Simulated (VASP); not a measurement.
# Band-edge properties of BeSe (F-43m), part 2 of 6

Aim: the gap of BeSe, the masses at its band edges and their response to strain. The start is a cell from a database of measured crystal structures.

VASP 6.6.1, plane waves and PAW; the level of theory is named at each step.

So far, least gap on mesh and path (eV): step 3 (bands on a dense mesh) 2.38.

The database entry behind the starting cell differs from later determinations by our own check (about 1.3 % short), so it need not match the best structure at ambient conditions.

### 4. Effective masses

Level of this step: LDA; plane waves and PAW (Be, Se) (VASP).

Masses follow from the curvature at each edge; two step lengths test the parabola and the numerical noise.

Contents of INCAR:

```
SYSTEM = BeSe
PREC = Accurate
ENCUT = 400
EDIFF = 1E-08
NELM = 100
ISMEAR = 0
SIGMA = 0.02
LREAL = .FALSE.
ALGO = Normal
GGA = CA
NBANDS = 10
LORBIT = 11
LWAVE = .FALSE.
LCHARG = .FALSE.
KPAR = 4
```

Contents of POSCAR:

```
BeSe
1.0
    0.0000000000      2.5350000000      2.5350000000
    2.5350000000      0.0000000000      2.5350000000
    2.5350000000      2.5350000000      0.0000000000
Be Se
1 1
Direct
    0.0000000000      0.0000000000      0.0000000000
    0.2500000000      0.2500000000      0.2500000000
```

Contents of KPOINTS:

```
Automatic mesh
0
Gamma
10 10 10
0 0 0
```

Contents of KPOINTS_OPT:

```
points round the band edges
26
Reciprocal
  0.0000000000   0.0000000000   0.0000000000 1
  0.5000000000   0.5000000000   0.0000000000 1
 -0.0000000000  -0.0032276622  -0.0032276622 1
  0.0000000000   0.0032276622   0.0032276622 1
 -0.0032276622   0.0000000000  -0.0032276622 1
  0.0032276622   0.0000000000   0.0032276622 1
 -0.0032276622  -0.0032276622   0.0000000000 1
  0.0032276622   0.0032276622   0.0000000000 1
 -0.0000000000  -0.0121037334  -0.0121037334 1
  0.0000000000   0.0121037334   0.0121037334 1
 -0.0121037334   0.0000000000  -0.0121037334 1
  0.0121037334   0.0000000000   0.0121037334 1
 -0.0121037334  -0.0121037334   0.0000000000 1
  0.0121037334   0.0121037334   0.0000000000 1
  0.5000000000   0.4967723378  -0.0032276622 1
  0.5000000000   0.5032276622   0.0032276622 1
  0.4967723378   0.5000000000  -0.0032276622 1
  0.5032276622   0.5000000000   0.0032276622 1
  0.4967723378   0.4967723378   0.0000000000 1
  0.5032276622   0.5032276622   0.0000000000 1
  0.5000000000   0.4878962666  -0.0121037334 1
  0.5000000000   0.5121037334   0.0121037334 1
  0.4878962666   0.5000000000  -0.0121037334 1
  0.5121037334   0.5000000000   0.0121037334 1
  0.4878962666   0.4878962666   0.0000000000 1
  0.5121037334   0.5121037334   0.0000000000 1
```

The projector-augmented-wave data sets are Be and Se (LDA family, release 64).

Command:

```sh
mpirun -np 4 vasp_std
```

Output:

```text
[... set-up lines as in an earlier step ...]
 entering main loop
       N       E                     dE             d eps       ncg     rms          rms(c)
[... 9 cycles as in an earlier step ...]
DAV:  10    -0.100085925668E+02   -0.11142E-05   -0.32380E-06  1102   0.903E-03    0.273E-03
DAV:  11    -0.100085926408E+02   -0.74008E-07   -0.65183E-07  1116   0.376E-03    0.317E-03
DAV:  12    -0.100085926257E+02    0.15132E-07   -0.45509E-08  1104   0.136E-03    0.247E-04
DAV:  13    -0.100085926270E+02   -0.13010E-08   -0.47717E-09   624   0.365E-04
   1 F= -.10008593E+02 E0= -.10008593E+02  d E =-.794112E-25
 Start KPOINTS_OPT (optional k-point list driver)
k-point batch [1-26\26]
       N       E                     dE             ncg
DAV:   1     0.919589790257E+03   -0.35060E+04      520
DAV:   2     0.201858085427E+03   -0.71773E+03      784
DAV:   3     0.182255971779E+03   -0.19602E+02      692
DAV:   4     0.182215090164E+03   -0.40882E-01      662
DAV:   5     0.182214998257E+03   -0.91907E-04      648
DAV:   6     0.182214997788E+03   -0.46855E-06      670
DAV:   7     0.182214997784E+03   -0.43700E-08      642
```

Elapsed: 2.6 s, on 4 MPI ranks of Intel Xeon 6975P-C (Granite Rapids), shared host; peak memory 0.51 GiB; 7.1 s of CPU time.

Parts of OUTCAR (step 4):

```text
The static configuration has the point symmetry T_d .

 Found     47 irreducible k-points:

   NELECT =       8.0000    total number of electrons

 E-fermi :   3.8848

 k-point     1 :       0.0000    0.0000    0.0000
  band No.  band energies     occupation
      1     -10.3547      2.00000
      2       3.7470      2.00000
      3       3.7470      2.00000
      4       3.7470      2.00000
      5       8.2640      0.00000
      6       8.6794      0.00000
      7       8.6794      0.00000
      8       8.6794      0.00000
      9      15.8393      0.00000
    ...

 k-point     2 :       0.1000    0.0000    0.0000
  band No.  band energies     occupation
      1     -10.2494      2.00000
      2       2.7826      2.00000
      3       3.5941      2.00000
      4       3.5941      2.00000
      5       8.3410      0.00000
      6       8.9293      0.00000
      7       8.9293      0.00000
      8       9.5921      0.00000
      9      15.6221      0.00000
    ...

  Total        0.1734095      0.1734095      0.1734095      0.0000000     -0.0000000     -0.0000000
  in kB        8.5274577      8.5274577      8.5274577      0.0000000     -0.0000000     -0.0000000
  external PRESSURE =       8.5274577 kB  Pullay stress =       0.0000000 kB

 POSITION                                       TOTAL-FORCE (eV/Angst)
 -----------------------------------------------------------------------------------
      0.00000      0.00000      0.00000        -0.000000     -0.000000     -0.000000
      1.26750      1.26750      1.26750         0.000000      0.000000      0.000000
 -----------------------------------------------------------------------------------
    total drift:                               -0.000000     -0.000000     -0.000000

  FREE ENERGIE OF THE ION-ELECTRON SYSTEM (eV)
  ---------------------------------------------------
  free  energy   TOTEN  =       -10.0085926270 eV

  energy  without entropy=      -10.0085926270  energy(sigma->0) =      -10.00859263

[... 9 parts as in an earlier step ...]

[... 5 further parts left out ...]
```

Numbers from this step:

| Quantity | Value |
| --- | --- |
| SCF cycles | 13 |
| bands | 10 |
| irreducible k-points | 47 |
| Fermi energy | 3.885 eV |
| pressure | 0.8527 GPa |

Central differences; holes have negative curvature. Effective masses along the Cartesian axes:

```csv
edge,band from the gap,direction,step (Å⁻¹),mass (electron masses)
VBM,-1,x,0.008,-0.4401
VBM,-2,x,0.008,-0.4399
VBM,-3,x,0.008,-0.2397
VBM,-1,y,0.008,-0.4401
VBM,-2,y,0.008,-0.4399
VBM,-3,y,0.008,-0.2397
VBM,-1,z,0.008,-0.4401
VBM,-2,z,0.008,-0.4399
VBM,-3,z,0.008,-0.2397
VBM,-1,x,0.03,-0.4411
VBM,-2,x,0.03,-0.4411
VBM,-3,x,0.03,-0.2411
VBM,-1,y,0.03,-0.4411
VBM,-2,y,0.03,-0.4411
VBM,-3,y,0.03,-0.2411
VBM,-1,z,0.03,-0.4411
VBM,-2,z,0.03,-0.4411
VBM,-3,z,0.03,-0.2411
CBM,1,x,0.008,0.2561
CBM,1,y,0.008,0.2561
CBM,1,z,0.008,0.8312
CBM,1,x,0.03,0.2564
CBM,1,y,0.03,0.2564
CBM,1,z,0.03,0.8315
```

The run ends at a pressure of 0.85 GPa.

### 5. Bands with spin-orbit coupling

This step: LDA, spin-orbit coupling; plane waves and PAW (Be, Se) (VASP 6.6.1).

Spin-orbit coupling can split and shift the band edges, more so for heavy elements, so the bands are solved again with spinors.

Contents of INCAR:

```
SYSTEM = BeSe
PREC = Accurate
ENCUT = 400
EDIFF = 1E-06
NELM = 100
ISMEAR = 0
SIGMA = 0.02
LREAL = .FALSE.
ALGO = Normal
GGA = CA
LNONCOLLINEAR = .TRUE.
MAGMOM = 0 0 0 0 0 0
NBANDS = 20
GGA_COMPAT = .FALSE.
LASPH = .TRUE.
LSORBIT = .TRUE.
LORBIT = 11
LWAVE = .FALSE.
LCHARG = .FALSE.
KPAR = 4
ISIF = 2
```

POSCAR is that of step 4.

KPOINTS is that of step 4.

Contents of KPOINTS_OPT:

```
Line mode
16
Line-mode
Reciprocal
  0.00000000   0.00000000   0.00000000 GAMMA
  0.50000000   0.00000000   0.50000000 X

  0.50000000   0.00000000   0.50000000 X
  0.50000000   0.25000000   0.75000000 W

  0.50000000   0.25000000   0.75000000 W
  0.37500000   0.37500000   0.75000000 K

  0.37500000   0.37500000   0.75000000 K
  0.00000000   0.00000000   0.00000000 GAMMA

  0.00000000   0.00000000   0.00000000 GAMMA
  0.50000000   0.50000000   0.50000000 L

  0.50000000   0.50000000   0.50000000 L
  0.62500000   0.25000000   0.62500000 U

  0.62500000   0.25000000   0.62500000 U
  0.50000000   0.25000000   0.75000000 W

  0.50000000   0.25000000   0.75000000 W
  0.50000000   0.50000000   0.50000000 L

  0.50000000   0.50000000   0.50000000 L
  0.37500000   0.37500000   0.75000000 K

  0.62500000   0.25000000   0.62500000 U
  0.50000000   0.00000000   0.50000000 X
```

Command:

```sh
mpirun -np 4 vasp_ncl
```

Output:

```text
[... set-up lines as in an earlier step ...]
 entering main loop
       N       E                     dE             d eps       ncg     rms          rms(c)
DAV:   1     0.205329654649E+02    0.20533E+02   -0.27180E+03  2920   0.554E+02
DAV:   2    -0.858437082384E+01   -0.29117E+02   -0.26888E+02  4068   0.115E+02
DAV:   3    -0.102279940791E+02   -0.16436E+01   -0.16318E+01  3600   0.264E+01
DAV:   4    -0.102375149835E+02   -0.95209E-02   -0.95190E-02  3572   0.230E+00
DAV:   5    -0.102375532241E+02   -0.38241E-04   -0.38240E-04  3396   0.151E-01    0.376E+00
DAV:   6    -0.100886607973E+02    0.14889E+00   -0.48207E-02  3360   0.143E+00    0.227E+00
DAV:   7    -0.100257217308E+02    0.62939E-01   -0.79714E-02  3452   0.185E+00    0.579E-01
DAV:   8    -0.100260795666E+02   -0.35784E-03   -0.34512E-03  3316   0.375E-01    0.220E-01
DAV:   9    -0.100260688108E+02    0.10756E-04   -0.39265E-04  3308   0.146E-01    0.749E-02
DAV:  10    -0.100260558187E+02    0.12992E-04   -0.21185E-05  3400   0.311E-02    0.215E-02
DAV:  11    -0.100260583549E+02   -0.25363E-05   -0.27179E-06  3320   0.105E-02    0.234E-03
DAV:  12    -0.100260583321E+02    0.22873E-07   -0.12890E-07  1984   0.287E-03
   1 F= -.10026058E+02 E0= -.10026058E+02  d E =-.797535E-15  mag=     0.0000    -0.0000     0.0000
 Start KPOINTS_OPT (optional k-point list driver)
k-point batch [1-73\160]
       N       E                     dE             ncg
DAV:   1     0.133553940444E+04   -0.11738E+05     2920
DAV:   2    -0.754784584145E+03   -0.20903E+04     4100
DAV:   3    -0.868124612856E+03   -0.11334E+03     3608
DAV:   4    -0.868721073412E+03   -0.59646E+00     3448
DAV:   5    -0.868723478957E+03   -0.24055E-02     3416
DAV:   6    -0.868723498024E+03   -0.19067E-04     3556
DAV:   7    -0.868723498211E+03   -0.18746E-06     2824
[...]
k-point batch [147-160\160]
       N       E                     dE             ncg
DAV:   1     0.158220187040E+05   -0.36626E+04      560
DAV:   2     0.154376479120E+05   -0.38437E+03      796
DAV:   3     0.154198671995E+05   -0.17781E+02      764
DAV:   4     0.154197805150E+05   -0.86684E-01      740
DAV:   5     0.154197801794E+05   -0.33555E-03      716
DAV:   6     0.154197801771E+05   -0.23482E-05      740
DAV:   7     0.154197801771E+05   -0.18121E-07      624
```

The job ended after 23 s (4 MPI ranks; peak memory 0.89 GiB).

OUTCAR, selected parts (step 5):

```text
   k-points           NKPTS =     73   k-points in BZ     NKDIM =     73   number of bands    NBANDS=     20

   NELECT =       8.0000    total number of electrons

 E-fermi :   3.9935

 k-point     1 :       0.0000    0.0000    0.0000
  band No.  band energies     occupation
    ...
      4       3.4434      1.00000
      5       3.8954      1.00000
      6       3.8954      1.00000
      7       3.8954      1.00000
      8       3.8954      1.00000
      9       8.2645      0.00000
     10       8.2645      0.00000
     11       8.6651      0.00000
     12       8.6651      0.00000
     13       8.6871      0.00000
    ...

  Total        0.1762856      0.1762856      0.1762856      0.0000000      0.0000000      0.0000000
  in kB        8.6688924      8.6688924      8.6688924      0.0000000      0.0000000      0.0000000
  external PRESSURE =       8.6688924 kB  Pullay stress =       0.0000000 kB

 POSITION                                       TOTAL-FORCE (eV/Angst)
 -----------------------------------------------------------------------------------
      0.00000      0.00000      0.00000         0.000000      0.000000      0.000000
      1.26750      1.26750      1.26750        -0.000000     -0.000000     -0.000000
 -----------------------------------------------------------------------------------
    total drift:                               -0.000000     -0.000000     -0.000000

  FREE ENERGIE OF THE ION-ELECTRON SYSTEM (eV)
  ---------------------------------------------------
  free  energy   TOTEN  =       -10.0260583321 eV

  energy  without entropy=      -10.0260583321  energy(sigma->0) =      -10.02605833

 Spin-Orbit-Coupling matrix elements
 Ion:    1  E_soc:     -0.0000052
 Ion:    2  E_soc:     -0.0351012

 magnetization (x)
# of ion       s       p       d       tot
------------------------------------------
    1        0.000   0.000   0.000   0.000
    2       -0.000  -0.000   0.000  -0.000
--------------------------------------------------
tot         -0.000   0.000   0.000   0.000

 magnetization (y)
# of ion       s       p       d       tot
------------------------------------------
    1        0.000   0.000   0.000   0.000
    2        0.000   0.000  -0.000   0.000
--------------------------------------------------
tot          0.000   0.000  -0.000   0.000

 magnetization (z)
# of ion       s       p       d       tot
------------------------------------------
    1       -0.000  -0.000   0.000  -0.000
    2        0.000  -0.000   0.000  -0.000
--------------------------------------------------
tot         -0.000  -0.000   0.000  -0.000

[... 7 parts as in an earlier step ...]

[... 9 further parts left out ...]
```

Numbers from this step:

| Quantity | Value |
| --- | --- |
| SCF cycles | 12 |
| bands | 20 |
| irreducible k-points | 73 |
| free energy (TOTEN) | -10.03 eV |
| Fermi energy | 3.994 eV |
| pressure | 0.8669 GPa |
| least gap on mesh and path | 2.227 eV |
| least direct gap on mesh and path | 4.369 eV |

The spin moment in the PAW sphere vanishes on all atoms.

On-site spin-orbit energy by atom:

```csv
atom,on-site spin-orbit energy (eV)
Be1,0.0000
Se2,-0.0351
```

Electronic bands along the path, in eV, zero at the valence-band top; v1 is the highest filled band, c1 the lowest empty one:

```csv
point,v4,v3,v2,v1,c1,c2,c3,c4
Γ,0.00,0.00,0.00,0.00,4.37,4.37,4.77,4.77
0.53 of the way,-2.14,-2.14,-1.93,-1.93,3.36,3.36,5.42,5.42
X,-3.07,-3.07,-2.88,-2.88,2.23,2.23,3.97,3.97
0.53 of the way,-3.62,-3.56,-3.37,-3.36,3.65,3.65,5.15,5.18
W,-4.34,-4.14,-3.68,-3.67,5.91,5.91,7.00,7.00
0.47 of the way,-4.40,-4.28,-3.13,-3.11,4.52,4.54,6.76,6.80
K,-4.50,-4.40,-2.51,-2.51,3.44,3.45,6.64,6.69
0.47 of the way,-2.71,-2.68,-0.91,-0.91,5.20,5.20,6.15,6.15
Γ,0.00,0.00,0.00,0.00,4.37,4.37,4.77,4.77
0.47 of the way,-0.89,-0.89,-0.63,-0.63,4.38,4.38,5.65,5.65
L,-1.42,-1.42,-1.17,-1.17,4.27,4.27,5.74,5.74
0.47 of the way,-2.79,-2.77,-1.76,-1.76,4.48,4.49,6.55,6.55
U,-4.50,-4.40,-2.51,-2.51,3.44,3.45,6.64,6.69
0.47 of the way,-4.42,-4.31,-3.02,-2.99,4.29,4.31,6.74,6.78
W,-4.34,-4.14,-3.68,-3.67,5.91,5.91,7.00,7.00
0.53 of the way,-3.03,-3.00,-2.06,-2.02,5.18,5.19,5.52,5.58
L,-1.42,-1.42,-1.17,-1.17,4.27,4.27,5.74,5.74
0.47 of the way,-2.79,-2.77,-1.76,-1.76,4.48,4.49,6.55,6.55
K,-4.50,-4.40,-2.51,-2.51,3.44,3.45,6.64,6.69
jump to U,-4.50,-4.40,-2.51,-2.51,3.44,3.45,6.64,6.69
0.47 of the way,-3.64,-3.61,-2.83,-2.83,2.79,2.80,4.71,4.73
X,-3.07,-3.07,-2.88,-2.88,2.23,2.23,3.97,3.97
```

Of the projections kept (Be, Se), the largest for each band there; the rest of the weight can lie on other orbitals:

```csv
point,v4,v3,v2,v1,c1,c2,c3,c4
Γ,Se 0.89,Se 0.89,Se 0.89,Se 0.89,Se 0.63,Se 0.63,Be 0.73,Be 0.73
X,Se 0.74,Se 0.74,Se 0.73,Se 0.73,Be 0.51,Be 0.51,Be 0.60,Be 0.60
W,Se 0.79,Se 0.78,Se 0.69,Se 0.70,Se 0.94,Se 0.95,Be 0.71,Be 0.71
K,Se 0.71,Se 0.73,Se 0.75,Se 0.75,Be 0.52,Be 0.52,Se 0.53,Se 0.53
Γ,Se 0.89,Se 0.89,Se 0.89,Se 0.89,Se 0.63,Se 0.63,Be 0.73,Be 0.73
L,Se 0.80,Se 0.80,Se 0.79,Se 0.79,Be 0.57,Be 0.57,Be 0.58,Be 0.58
```

### 6. Effective masses with spin-orbit coupling

The masses are taken again with the coupling, at the edges of the step before.

Changes to INCAR since step 5:

```diff
@@ -3,3 +3,3 @@
 ENCUT = 400
-EDIFF = 1E-06
+EDIFF = 1E-08
 NELM = 100
@@ -20,2 +20 @@
 KPAR = 4
-ISIF = 2
```

POSCAR is that of step 5.

KPOINTS is that of step 5.

Contents of KPOINTS_OPT:

```
points round the band edges
26
Reciprocal
  0.0000000000   0.0000000000   0.0000000000 1
  0.5000000000   0.5000000000   0.0000000000 1
 -0.0000000000  -0.0032276622  -0.0032276622 1
  0.0000000000   0.0032276622   0.0032276622 1
 -0.0032276622   0.0000000000  -0.0032276622 1
  0.0032276622   0.0000000000   0.0032276622 1
 -0.0032276622  -0.0032276622   0.0000000000 1
  0.0032276622   0.0032276622   0.0000000000 1
 -0.0000000000  -0.0121037334  -0.0121037334 1
  0.0000000000   0.0121037334   0.0121037334 1
 -0.0121037334   0.0000000000  -0.0121037334 1
  0.0121037334   0.0000000000   0.0121037334 1
 -0.0121037334  -0.0121037334   0.0000000000 1
  0.0121037334   0.0121037334   0.0000000000 1
  0.5000000000   0.4967723378  -0.0032276622 1
  0.5000000000   0.5032276622   0.0032276622 1
  0.4967723378   0.5000000000  -0.0032276622 1
  0.5032276622   0.5000000000   0.0032276622 1
  0.4967723378   0.4967723378   0.0000000000 1
  0.5032276622   0.5032276622   0.0000000000 1
  0.5000000000   0.4878962666  -0.0121037334 1
  0.5000000000   0.5121037334   0.0121037334 1
  0.4878962666   0.5000000000  -0.0121037334 1
  0.5121037334   0.5000000000   0.0121037334 1
  0.4878962666   0.4878962666   0.0000000000 1
  0.5121037334   0.5121037334   0.0000000000 1
```

Command:

```sh
mpirun -np 4 vasp_ncl
```

Output:

```text
[... set-up lines as in an earlier step ...]
 entering main loop
       N       E                     dE             d eps       ncg     rms          rms(c)
[... 11 cycles as in an earlier step ...]
DAV:  12    -0.100260583329E+02    0.21993E-07   -0.13786E-07  3492   0.287E-03    0.299E-03
DAV:  13    -0.100260583343E+02   -0.14121E-08   -0.24793E-08  3516   0.987E-04
   1 F= -.10026058E+02 E0= -.10026058E+02  d E =-.784288E-15  mag=    -0.0000     0.0000    -0.0000
 Start KPOINTS_OPT (optional k-point list driver)
k-point batch [1-26\26]
       N       E                     dE             ncg
DAV:   1     0.763576858177E+03   -0.29659E+04     1040
DAV:   2    -0.418631913204E+02   -0.80544E+03     1440
DAV:   3    -0.812801550157E+02   -0.39417E+02     1360
DAV:   4    -0.814624915171E+02   -0.18234E+00     1304
DAV:   5    -0.814634131627E+02   -0.92165E-03     1232
DAV:   6    -0.814634215136E+02   -0.83510E-05     1300
DAV:   7    -0.814634216155E+02   -0.10191E-06     1256
DAV:   8    -0.814634216168E+02   -0.12880E-08     1048
```

Wall time 14 s (4 MPI ranks); peak memory 0.9 GiB.

Parts of OUTCAR (step 6):

```text
   NELECT =       8.0000    total number of electrons

 E-fermi :   3.9935

 k-point     1 :       0.0000    0.0000    0.0000
  band No.  band energies     occupation
    ...
      4       3.4435      1.00000
      5       3.8954      1.00000
      6       3.8954      1.00000
      7       3.8954      1.00000
      8       3.8954      1.00000
      9       8.2646      0.00000
     10       8.2646      0.00000
     11       8.6651      0.00000
     12       8.6651      0.00000
     13       8.6871      0.00000
    ...

  Total        0.1767076      0.1767076      0.1767076      0.0000000     -0.0000000     -0.0000000
  in kB        8.6896450      8.6896450      8.6896450      0.0000000     -0.0000000     -0.0000000
  external PRESSURE =       8.6896450 kB  Pullay stress =       0.0000000 kB

  FREE ENERGIE OF THE ION-ELECTRON SYSTEM (eV)
  ---------------------------------------------------
  free  energy   TOTEN  =       -10.0260583343 eV

  energy  without entropy=      -10.0260583343  energy(sigma->0) =      -10.02605833

 Spin-Orbit-Coupling matrix elements
 Ion:    1  E_soc:     -0.0000052
 Ion:    2  E_soc:     -0.0351016

 magnetization (x)
# of ion       s       p       d       tot
------------------------------------------
    1       -0.000   0.000   0.000   0.000
    2        0.000  -0.000   0.000   0.000
--------------------------------------------------
tot         -0.000   0.000   0.000   0.000

 magnetization (y)
# of ion       s       p       d       tot
------------------------------------------
    1        0.000  -0.000   0.000   0.000
    2        0.000   0.000  -0.000  -0.000
--------------------------------------------------
tot          0.000  -0.000  -0.000   0.000

 magnetization (z)
# of ion       s       p       d       tot
------------------------------------------
    1       -0.000   0.000   0.000  -0.000
    2        0.000  -0.000  -0.000  -0.000
--------------------------------------------------
tot         -0.000  -0.000  -0.000  -0.000

[... 10 parts as in an earlier step ...]

[... 8 further parts left out ...]
```

Numbers from this step:

```
SCF cycles : 13
pressure   : 0.8690 GPa
```

The spin moment in the PAW sphere vanishes on all atoms.

On-site spin-orbit energy by atom:

```csv
atom,on-site spin-orbit energy (eV)
Be1,0.0000
Se2,-0.0351
```

Central differences; holes have negative curvature. Effective masses along the Cartesian axes:

```csv
edge,band from the gap,direction,step (Å⁻¹),mass (electron masses)
VBM,-1,x,0.008,-0.4237
VBM,-2,x,0.008,-0.4237
VBM,-3,x,0.008,-0.2711
VBM,-4,x,0.008,-0.2711
VBM,-1,y,0.008,-0.4238
VBM,-2,y,0.008,-0.4238
VBM,-3,y,0.008,-0.2711
VBM,-4,y,0.008,-0.2711
VBM,-1,z,0.008,-0.4238
VBM,-2,z,0.008,-0.4238
VBM,-3,z,0.008,-0.2711
VBM,-4,z,0.008,-0.2711
VBM,-1,x,0.03,-0.4248
VBM,-2,x,0.03,-0.4248
VBM,-3,x,0.03,-0.2728
VBM,-4,x,0.03,-0.2728
VBM,-1,y,0.03,-0.4248
VBM,-2,y,0.03,-0.4248
VBM,-3,y,0.03,-0.2728
VBM,-4,y,0.03,-0.2728
VBM,-1,z,0.03,-0.4248
VBM,-2,z,0.03,-0.4248
VBM,-3,z,0.03,-0.2728
VBM,-4,z,0.03,-0.2728
CBM,1,x,0.008,0.2584
CBM,2,x,0.008,0.2539
CBM,1,y,0.008,0.2584
CBM,2,y,0.008,0.2539
CBM,1,z,0.008,0.8312
CBM,2,z,0.008,0.8312
CBM,1,x,0.03,0.257
CBM,2,x,0.03,0.2558
CBM,1,y,0.03,0.257
CBM,2,y,0.03,0.2558
CBM,1,z,0.03,0.8315
CBM,2,z,0.03,0.8315
```

[end of part 2 of 6]

[Lines on the potential files, build, host, timing and source positions are cut from VASP's logs without a mark.]

[Logs are printed without paths, hosts, clocks, repeated set-up lines and the standing remarks that a program may print on its own settings, such as how far it seeks lower states.]

[Hosts, paths, dates, database ids (printed as entryN), source tags and the programs' standing remarks are cut or masked in the printed files.]

[In band tables of VASP the shares of atoms and orbitals are scaled to a sum of 1 inside the atoms' spheres.]

[Gaps and slopes under strain along one axis are those of the sampled path and mesh points; where strain splits equal valleys, another of them can be the edge.]
